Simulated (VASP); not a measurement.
BaAlGeH (database structure): one PBE single-point calculation in two programs

```xyz
4
Lattice="4.3465 0.0000 0.0000 -2.1732 3.7642 0.0000 0.0000 0.0000 5.2603" Properties=species:S:1:pos:R:3 pbc="T T T"
Ba    0.0000    2.5094    0.5353
Al    0.0000    0.0000    3.3744
Ge    2.1732    1.2547    2.9157
H     0.0000    0.0000    5.0945
```

The two codes use different PAW datasets and cutoffs. VASP's cell holds 28 valence electrons and the unnamed code's 28. The unnamed code's stress includes a Pulay correction; VASP's doesn't.

Cutoffs: 520 eV in VASP, 420 eV in the unnamed code. k meshes: 12×12×6 and 12×12×6.

```
                                VASP    unnamed
gap between bands v and c    0.72 eV    0.75 eV
         least direct gap    1.19 eV    1.18 eV
                 pressure    1.0 GPa    0.6 GPa
            largest force  0.11 eV/Å  0.13 eV/Å
```

Band v is the last that the valence electrons fill when counted band by band, and c is the next. Levels in eV from the top of v, the unnamed code:

| point | v−1 | v | c | c+1 |
| --- | --- | --- | --- | --- |
| Γ | -0.37 | -0.37 | 1.18 | 3.28 |
| M | -1.08 | -0.48 | 0.79 | 2.37 |
| K | -2.69 | -0.71 | 1.33 | 2.88 |
| A | -0.03 | -0.03 | 1.36 | 2.01 |
| L | -1.54 | -0.77 | 1.70 | 3.49 |
| H | -2.21 | -0.42 | 3.14 | 3.69 |

VASP:

```json
{"point": "Γ", "v−1": "-0.42", "v": "-0.42", "c": "1.15", "c+1": "3.31"}
{"point": "M", "v−1": "-1.11", "v": "-0.53", "c": "0.76", "c+1": "2.32"}
{"point": "K", "v−1": "-2.72", "v": "-0.76", "c": "1.29", "c+1": "2.84"}
{"point": "A", "v−1": "-0.06", "v": "-0.06", "c": "1.33", "c+1": "1.95"}
{"point": "L", "v−1": "-1.60", "v": "-0.83", "c": "1.68", "c+1": "3.42"}
{"point": "H", "v−1": "-2.27", "v": "-0.49", "c": "3.12", "c+1": "3.62"}
```

Forces (eV/Å), VASP:

```json
{"atom": "Ba", "Fx": "0.000", "Fy": "0.000", "Fz": "-0.010"}
{"atom": "Al", "Fx": "0.000", "Fy": "0.000", "Fz": "-0.083"}
{"atom": "Ge", "Fx": "0.000", "Fy": "0.000", "Fz": "-0.020"}
{"atom": "H", "Fx": "0.000", "Fy": "0.000", "Fz": "0.113"}
```

unnamed code:

| atom | Fx | Fy | Fz |
| --- | --- | --- | --- |
| Ba | 0.000 | 0.000 | -0.009 |
| Al | 0.000 | 0.000 | -0.074 |
| Ge | 0.000 | 0.000 | -0.050 |
| H | 0.000 | 0.000 | 0.134 |

The PBE single point behind this (4 atoms in its input) took 2.2 min on one MPI rank of Intel Xeon Platinum 8488C. Command: `mpirun -np 1 vasp_std`. The host was shared with other jobs, which can slow a run.
